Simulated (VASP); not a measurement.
# Sc3PbC (Pm-3m) in VASP: relaxation of volume and atoms at fixed shape with LDA

Aim: the relaxation of volume and atoms at fixed shape of Sc3PbC with LDA.

Everything below comes from runs of VASP 6.6.1. Logs are shortened: lines on timing, memory, paths and dates and some standing lists are left out, and cuts for length are marked.

## Step 1: The cell of the first run

It takes space group Pm-3m (No. 221, cubic). Conventional cell: a = 4.554 Å, b = 4.554 Å, c = 4.554 Å, α = 90.00°, β = 90.00°, γ = 90.00°. Sc (site symmetry 4/mmm) has 2 C at 2.28 Å within 3.0 Å. Within 4.2 Å of Pb (site symmetry m-3m) lie 12 Sc at 3.22 Å and 8 C at 3.94 Å. C (site symmetry m-3m) has 6 Sc at 2.28 Å within 3.0 Å.

## Step 2: Relaxation of volume and atoms at fixed shape, LDA

INCAR

```
SYSTEM = Sc3PbC
PREC = Accurate ; ENCUT = 600
EDIFF = 1E-6 ; ISMEAR = 1
SIGMA = 0.1 ; LREAL = .False.
LASPH = .True. ; NELM = 80
ALGO = Normal ; ISIF = 8
LWAVE = .False. ; LCHARG = .False.
GGA = CA ; IBRION = 2
NSW = 80 ; EDIFFG = -0.02
```

KPOINTS

```
regular mesh
0
Gamma
  6 6 6
  0 0 0
```

POSCAR

```
Sc3PbC
1.0
    4.5540721900      0.0000000000      0.0000000000
    0.0000000000      4.5540721900      0.0000000000
    0.0000000000      0.0000000000      4.5540721900
Sc Pb C
3 1 1
Direct
    0.0000000000      0.5000000000      0.5000000000
    0.5000000000      0.5000000000      0.0000000000
    0.5000000000      0.0000000000      0.5000000000
    0.0000000000      0.0000000000      0.0000000000
    0.5000000000      0.5000000000      0.5000000000
```

Potentials or basis: VASP PAW LDA potentials, release 64 (Sc_sv, Pb_d, C).

Launch:

```console
$ cat potpaw_LDA.64/Sc_sv/POTCAR potpaw_LDA.64/Pb_d/POTCAR potpaw_LDA.64/C/POTCAR > POTCAR
$ mpirun -np 1 vasp_std > vasp.out
```

OUTCAR:

```text
SYSTEM = Sc3PbC
   PREC = Accurate
   ENCUT = 600
   EDIFF = 1E-6
   ISMEAR = 1
   LREAL = .False.
   LASPH = .True.
   NELM = 80
   ISIF = 8
   GGA = CA
   IBRION = 2
   NSW = 80
   EDIFFG = -0.02

 ion  position               nearest neighbor table
   1  0.000  0.500  0.500-   5 2.28   5 2.28   4 3.22   2 3.22   2 3.22   4 3.22   3 3.22   4 3.22
                             4 3.22   2 3.22   3 3.22   3 3.22   2 3.22   3 3.22
   2  0.500  0.500  0.000-   5 2.28   5 2.28   4 3.22   1 3.22   1 3.22   3 3.22   3 3.22   3 3.22
                             4 3.22   3 3.22   1 3.22   4 3.22   1 3.22   4 3.22
   3  0.500  0.000  0.500-   5 2.28   5 2.28   4 3.22   1 3.22   2 3.22   4 3.22   1 3.22   2 3.22
                             2 3.22   2 3.22   1 3.22   4 3.22   4 3.22   1 3.22
   4  0.000  0.000  0.000-   1 3.22   2 3.22   3 3.22   1 3.22   3 3.22   1 3.22   2 3.22   1 3.22
                             2 3.22   3 3.22   3 3.22   2 3.22
   5  0.500  0.500  0.500-   1 2.28   2 2.28   3 2.28   2 2.28   3 2.28   1 2.28

  LATTYP: Found a simple cubic cell.
 ALAT       =     4.5540721900

  Lattice vectors:

 A1 = (   4.5540721900,   0.0000000000,   0.0000000000)
 A2 = (   0.0000000000,   4.5540721900,   0.0000000000)
 A3 = (   0.0000000000,   0.0000000000,   4.5540721900)

Analysis of symmetry for initial positions (statically):
=====================================================================
 Subroutine PRICEL returns:
 Original cell was already a primitive cell.

 Routine SETGRP: Setting up the symmetry group for a
 simple cubic supercell.

 Subroutine GETGRP returns: Found 48 space group operations
 (whereof 48 operations were pure point group operations)
 out of a pool of 48 trial point group operations.

The static configuration has the point symmetry O_h .

Analysis of symmetry for dynamics (positions and initial velocities):
=====================================================================
 Subroutine PRICEL returns:
 Original cell was already a primitive cell.

 Routine SETGRP: Setting up the symmetry group for a
 simple cubic supercell.

 Subroutine GETGRP returns: Found 48 space group operations
 (whereof 48 operations were pure point group operations)
 out of a pool of 48 trial point group operations.

The dynamic configuration has the point symmetry O_h .

 Subroutine INISYM returns: Found 48 space group operations
 (whereof 48 operations are pure point group operations),
 and found     1 'primitive' translations

----------------------------------------------------------------------------------------

                                     Primitive cell

  volume of cell :      94.4495

  direct lattice vectors                    reciprocal lattice vectors
     4.554072190  0.000000000  0.000000000     0.219583695  0.000000000  0.000000000
     0.000000000  4.554072190  0.000000000     0.000000000  0.219583695  0.000000000
     0.000000000  0.000000000  4.554072190     0.000000000  0.000000000  0.219583695

  length of vectors
     4.554072190  4.554072190  4.554072190     0.219583695  0.219583695  0.219583695

  position of ions in fractional coordinates (direct lattice)
     0.000000000  0.500000000  0.500000000
     0.500000000  0.500000000  0.000000000
     0.500000000  0.000000000  0.500000000
     0.000000000  0.000000000  0.000000000
     0.500000000  0.500000000  0.500000000

  ion indices of the primitive-cell ions
   primitive index   ion index
                 1           1
                 2           2
                 3           3
                 4           4
                 5           5

----------------------------------------------------------------------------------------

 KPOINTS: regular mesh

Automatic generation of k-mesh.
 Grid dimensions read from file:
 generate k-points for:    6    6    6

 Generating k-lattice:

  Cartesian coordinates                     Fractional coordinates (reciprocal lattice)
     0.036597283  0.000000000  0.000000000     0.166666667  0.000000000  0.000000000
     0.000000000  0.036597283  0.000000000     0.000000000  0.166666667  0.000000000
     0.000000000  0.000000000  0.036597283     0.000000000  0.000000000  0.166666667

  Length of vectors
     0.036597283  0.036597283  0.036597283

  Shift w.r.t. Gamma in fractional coordinates (k-lattice)
     0.000000000  0.000000000  0.000000000

 Subroutine IBZKPT returns following result:
 ===========================================

 Found     20 irreducible k-points:

 Following reciprocal coordinates:
            Coordinates               Weight
  0.000000  0.000000  0.000000      1.000000
  0.166667  0.000000  0.000000      6.000000
  0.333333  0.000000  0.000000      6.000000
  0.500000  0.000000  0.000000      3.000000
  0.166667  0.166667  0.000000     12.000000
  0.333333  0.166667  0.000000     24.000000
[... 12 lines left out ...]
  0.500000  0.500000  0.333333      6.000000
  0.500000  0.500000  0.500000      1.000000
   k-points           NKPTS =     20   k-points in BZ     NKDIM =     20   number of bands    NBANDS=     30
   number of dos      NEDOS =    301   number of ions     NIONS =      5
   total plane-waves  NPLWV =  46656
   dimension x,y,z NGX =    36 NGY =   36 NGZ =   36
   dimension x,y,z NGXF=    72 NGYF=   72 NGZF=   72
   ions per type =               3   1   1
   NGX,Y,Z   is equivalent  to a cutoff of  13.14, 13.14, 13.14 a.u.
   NGXF,Y,Z  is equivalent  to a cutoff of  26.28, 26.28, 26.28 a.u.
 SYSTEM =  Sc3PbC
   PREC   = accura    normal or accurate (medium, high low for compatibility)
   ISTART =      0    job   : 0-new  1-cont  2-samecut
   ICHARG =      2    charge: 1-file 2-atom 10-const
   ISPIN  =      1    spin polarized calculation?
   LNONCOLLINEAR =      F non collinear calculations
   LSORBIT =      F    spin-orbit coupling
   LASPH  =      T    aspherical Exc in radial PAW
   ENCUT  =  600.0 eV  44.10 Ry    6.64 a.u.   9.10  9.10  9.10*2*pi/ulx,y,z
   NELM   =     80;   NELMIN=  2; NELMDL= -5     # of ELM steps
   EDIFF  = 0.1E-05   stopping-criterion for ELM
   LREAL  =      F    real-space projection
   EDIFFG = -.2E-01   stopping-criterion for IOM
   NSW    =     80    number of steps for IOM
   IBRION =      2    ionic relax: 0-MD 1-quasi-New 2-CG
   NFREE  =      1    steps in history (QN), initial steepest desc. (CG)
   ISIF   =      8    stress and relaxation
   ISYM   =      2    0-nonsym 1-usesym 2-fastsym
   POTIM  = 0.5000    time-step for ionic-motion
   TEBEG  =    0.0;   TEEND  =   0.0 temperature during run
   PSTRESS=    0.0 pullay stress
   NELECT =      51.0000    total number of electrons
   NUPDOWN=      -1.0000    fix difference up-down
   EMIN   =  10.00;   EMAX   =-10.00  energy-range for DOS
   EFERMI =   0.00;   METHOD = LEGACY
   ISMEAR =     1;   SIGMA  =   0.10  broadening in eV -4-tet -1-fermi 0-gaus
   EFERMI_NEDOS =   21; number of points for ismear=-14 and -15
   IALGO  =     38    algorithm
   IMIX   =      4    mixing-type and parameters
     AMIX     =   0.40;   BMIX     =  1.00
     AMIX_MAG =   1.60;   BMIX_MAG =  1.00
  volume/ion in A,a.u.               =      18.89       127.48
  Fermi-wavevector in a.u.,A,eV,Ry     =   1.333107  2.519207 24.179921  1.777174
  Thomas-Fermi vector in A             =   2.461991
   LORBIT       =      0    0 simple, 1 ext, 2 COOP (PROOUT), +10 PAW based schemes
   GGA     = CA    functional components
   LHFCALC =     F    Hartree Fock is set to
   AEXX    =    0.0000 exact exchange contribution
   IVDW    =     0    specifies the selected vdW correction
   LEPSILON=     F    determine dielectric tensor
   LRPA    =     F    only Hartree local field effects (RPA)
 conjugate gradient relaxation of ions
 non-spin polarized calculation
 Methfessel and Paxton  Order N= 1 SIGMA  =   0.10
  energy-cutoff  :      600.00
  volume of cell :       94.45
 maximum number of plane-waves:      3178
   NGX = 19   NGY = 19   NGZ = 19

--------------------------------------- Ionic step        1  -------------------------------------------

 number of electron      51.0000022 magnetization

 Free energy of the ion-electron system (eV)
  ---------------------------------------------------
  ext. energy  EPLUGINS =         0.00000000
  ---------------------------------------------------
  free energy    TOTEN  =       -38.36943011 eV

  energy without entropy =      -38.36953978  energy(sigma->0) =      -38.36946667

------------------------ aborting loop because EDIFF is reached ----------------------------------------

  FORCE on cell =-STRESS in cart. coord.  units (eV):
  Direction    XX          YY          ZZ          XY          YZ          ZX
  --------------------------------------------------------------------------------------
  -------------------------------------------------------------------------------------
  Total       -3.4378762     -3.4378762     -3.4378762      0.0000000      0.0000000     -0.0000000
  in kB      -58.3177935    -58.3177935    -58.3177935      0.0000000      0.0000000     -0.0000000
  external PRESSURE =     -58.3177935 kB  Pullay stress =       0.0000000 kB

 VOLUME and BASIS-vectors are now :
 -----------------------------------------------------------------------------
  energy-cutoff  :      600.00
  volume of cell :       94.45
      direct lattice vectors                 reciprocal lattice vectors
     4.554072190  0.000000000  0.000000000     0.219583695  0.000000000  0.000000000
     0.000000000  4.554072190  0.000000000     0.000000000  0.219583695  0.000000000
     0.000000000  0.000000000  4.554072190     0.000000000  0.000000000  0.219583695

 POSITION                                       TOTAL-FORCE (eV/Angst)
 -----------------------------------------------------------------------------------
      0.00000      2.27704      2.27704         0.000000      0.000000      0.000000
      2.27704      2.27704      0.00000         0.000000      0.000000      0.000000
      2.27704      0.00000      2.27704         0.000000      0.000000      0.000000
      0.00000      0.00000      0.00000         0.000000      0.000000      0.000000
      2.27704      2.27704      2.27704         0.000000      0.000000      0.000000
 -----------------------------------------------------------------------------------
    total drift:                                0.000000      0.000000      0.000000

  FREE ENERGIE OF THE ION-ELECTRON SYSTEM (eV)
  ---------------------------------------------------
  free  energy   TOTEN  =       -38.3694301111 eV
[... 26 lines left out ...]
 POSITION                                       TOTAL-FORCE (eV/Angst)
 -----------------------------------------------------------------------------------
      0.00000      2.20151      2.20151         0.000000      0.000000      0.000000
      2.20151      2.20151      0.00000         0.000000      0.000000      0.000000
      2.20151      0.00000      2.20151         0.000000      0.000000      0.000000
      0.00000      0.00000      0.00000         0.000000      0.000000      0.000000
      2.20151      2.20151      2.20151         0.000000      0.000000      0.000000
 -----------------------------------------------------------------------------------
    total drift:                                0.000000      0.000000      0.000000

  FREE ENERGIE OF THE ION-ELECTRON SYSTEM (eV)
  ---------------------------------------------------
  free  energy   TOTEN  =       -38.4125409785 eV

  energy  without entropy=      -38.4121057854  energy(sigma->0) =      -38.41239591

--------------------------------------- Ionic step        3  -------------------------------------------

 number of electron      50.9999997 magnetization

 Free energy of the ion-electron system (eV)
  ---------------------------------------------------
  ext. energy  EPLUGINS =         0.00000000
  ---------------------------------------------------
  free energy    TOTEN  =       -38.47164667 eV

  energy without entropy =      -38.47145615  energy(sigma->0) =      -38.47158316

 E-fermi :   6.6221     XC(G=0): -11.3643

 val. band max:        6.5837806978   @ k =   0.3333   0.1667   0.0000
 cond. band min:       6.6866105790   @ k =   0.5000   0.1667   0.0000
 fundamental gap:      0.1028298812
 Fermi energy:         6.6221409239

 k-point     1 :       0.0000    0.0000    0.0000
  band No.  band energies     occupation
      1     -42.1725      2.00000
      2     -42.0690      2.00000
      3     -42.0690      2.00000
      4     -21.3652      2.00000
      5     -21.3652      2.00000
      6     -21.3652      2.00000
[... 22 lines left out ...]
     29       7.7688     -0.00000
     30       7.7688     -0.00000
[... 638 lines left out ...]
 VOLUME and BASIS-vectors are now :
 -----------------------------------------------------------------------------
  energy-cutoff  :      600.00
  volume of cell :       89.12
      direct lattice vectors                 reciprocal lattice vectors
     4.466752977  0.000000000  0.000000000     0.223876271  0.000000000  0.000000000
     0.000000000  4.466752977  0.000000000     0.000000000  0.223876271  0.000000000
     0.000000000  0.000000000  4.466752977     0.000000000  0.000000000  0.223876271

 POSITION                                       TOTAL-FORCE (eV/Angst)
 -----------------------------------------------------------------------------------
      0.00000      2.23338      2.23338         0.000000      0.000000      0.000000
      2.23338      2.23338      0.00000         0.000000      0.000000      0.000000
      2.23338      0.00000      2.23338         0.000000      0.000000      0.000000
      0.00000      0.00000      0.00000         0.000000      0.000000      0.000000
      2.23338      2.23338      2.23338         0.000000      0.000000      0.000000
 -----------------------------------------------------------------------------------
    total drift:                                0.000000      0.000000      0.000000

  FREE ENERGIE OF THE ION-ELECTRON SYSTEM (eV)
  ---------------------------------------------------
  free  energy   TOTEN  =       -38.4716466696 eV

  energy  without entropy=      -38.4714561536  energy(sigma->0) =      -38.47158316

 reached required accuracy - stopping structural energy minimisation
```

Run time: 66 s. Hardware: 1 thread of Intel Xeon 6975P-C (Granite Rapids), shared host; peak memory 0.22 GiB.

What came out:

| Item | Value |
| --- | --- |
| Free energy | -38.4716 eV |
| Relaxed volume | 17.82 Å³/atom |
| Relaxed cell | a = 4.467 Å, b = 4.467 Å, c = 4.467 Å, α = 90.00°, β = 90.00°, γ = 90.00° |
| Space group after relaxing (to 0.1 Å) | Pm-3m (No. 221) |
| Energy gained by relaxing | 20.4 meV/atom |
| Ionic steps | 3 |
| Pressure after relaxing | 0.0 GPa |
| Band gap on the k mesh | zero (an odd number of electrons rules out a gap without spin polarisation) |

The path:
```csv
step,energy change (eV),largest force (eV/Å),pressure (GPa),volume (Å³)
1,0.0000,0.0000,-5.83,94.45
2,-0.0431,0.0000,5.26,85.36
3,-0.1022,0.0000,-0.04,89.12
```

Final structure:
```
Sc Pb C
1.0
     4.46675    0.00000    0.00000
     0.00000    4.46675    0.00000
     0.00000    0.00000    4.46675
Sc Pb C
3 1 1
Direct
  0.00000 0.50000 0.50000
  0.50000 0.50000 0.00000
  0.50000 0.00000 0.50000
  0.00000 0.00000 0.00000
  0.50000 0.50000 0.50000
```

Levels at points of the mesh, in eV from the Fermi level:
```
           k point  band 23  band 24  band 25  band 26  band 27  band 28
(0.00, 0.00, 0.00)    -1.04    -1.04    -0.57    -0.57    -0.57     1.15
(0.50, 0.00, 0.00)    -1.88    -1.71    -1.71    -0.24     0.13     1.07
(0.50, 0.50, 0.00)    -2.27    -2.27    -1.87     0.93     0.93     1.02
(0.50, 0.50, 0.50)    -2.33    -2.33    -2.33     0.91     0.91     0.91
```

Caveat: spin-orbit coupling is left out, which moves the levels of the heavy elements.
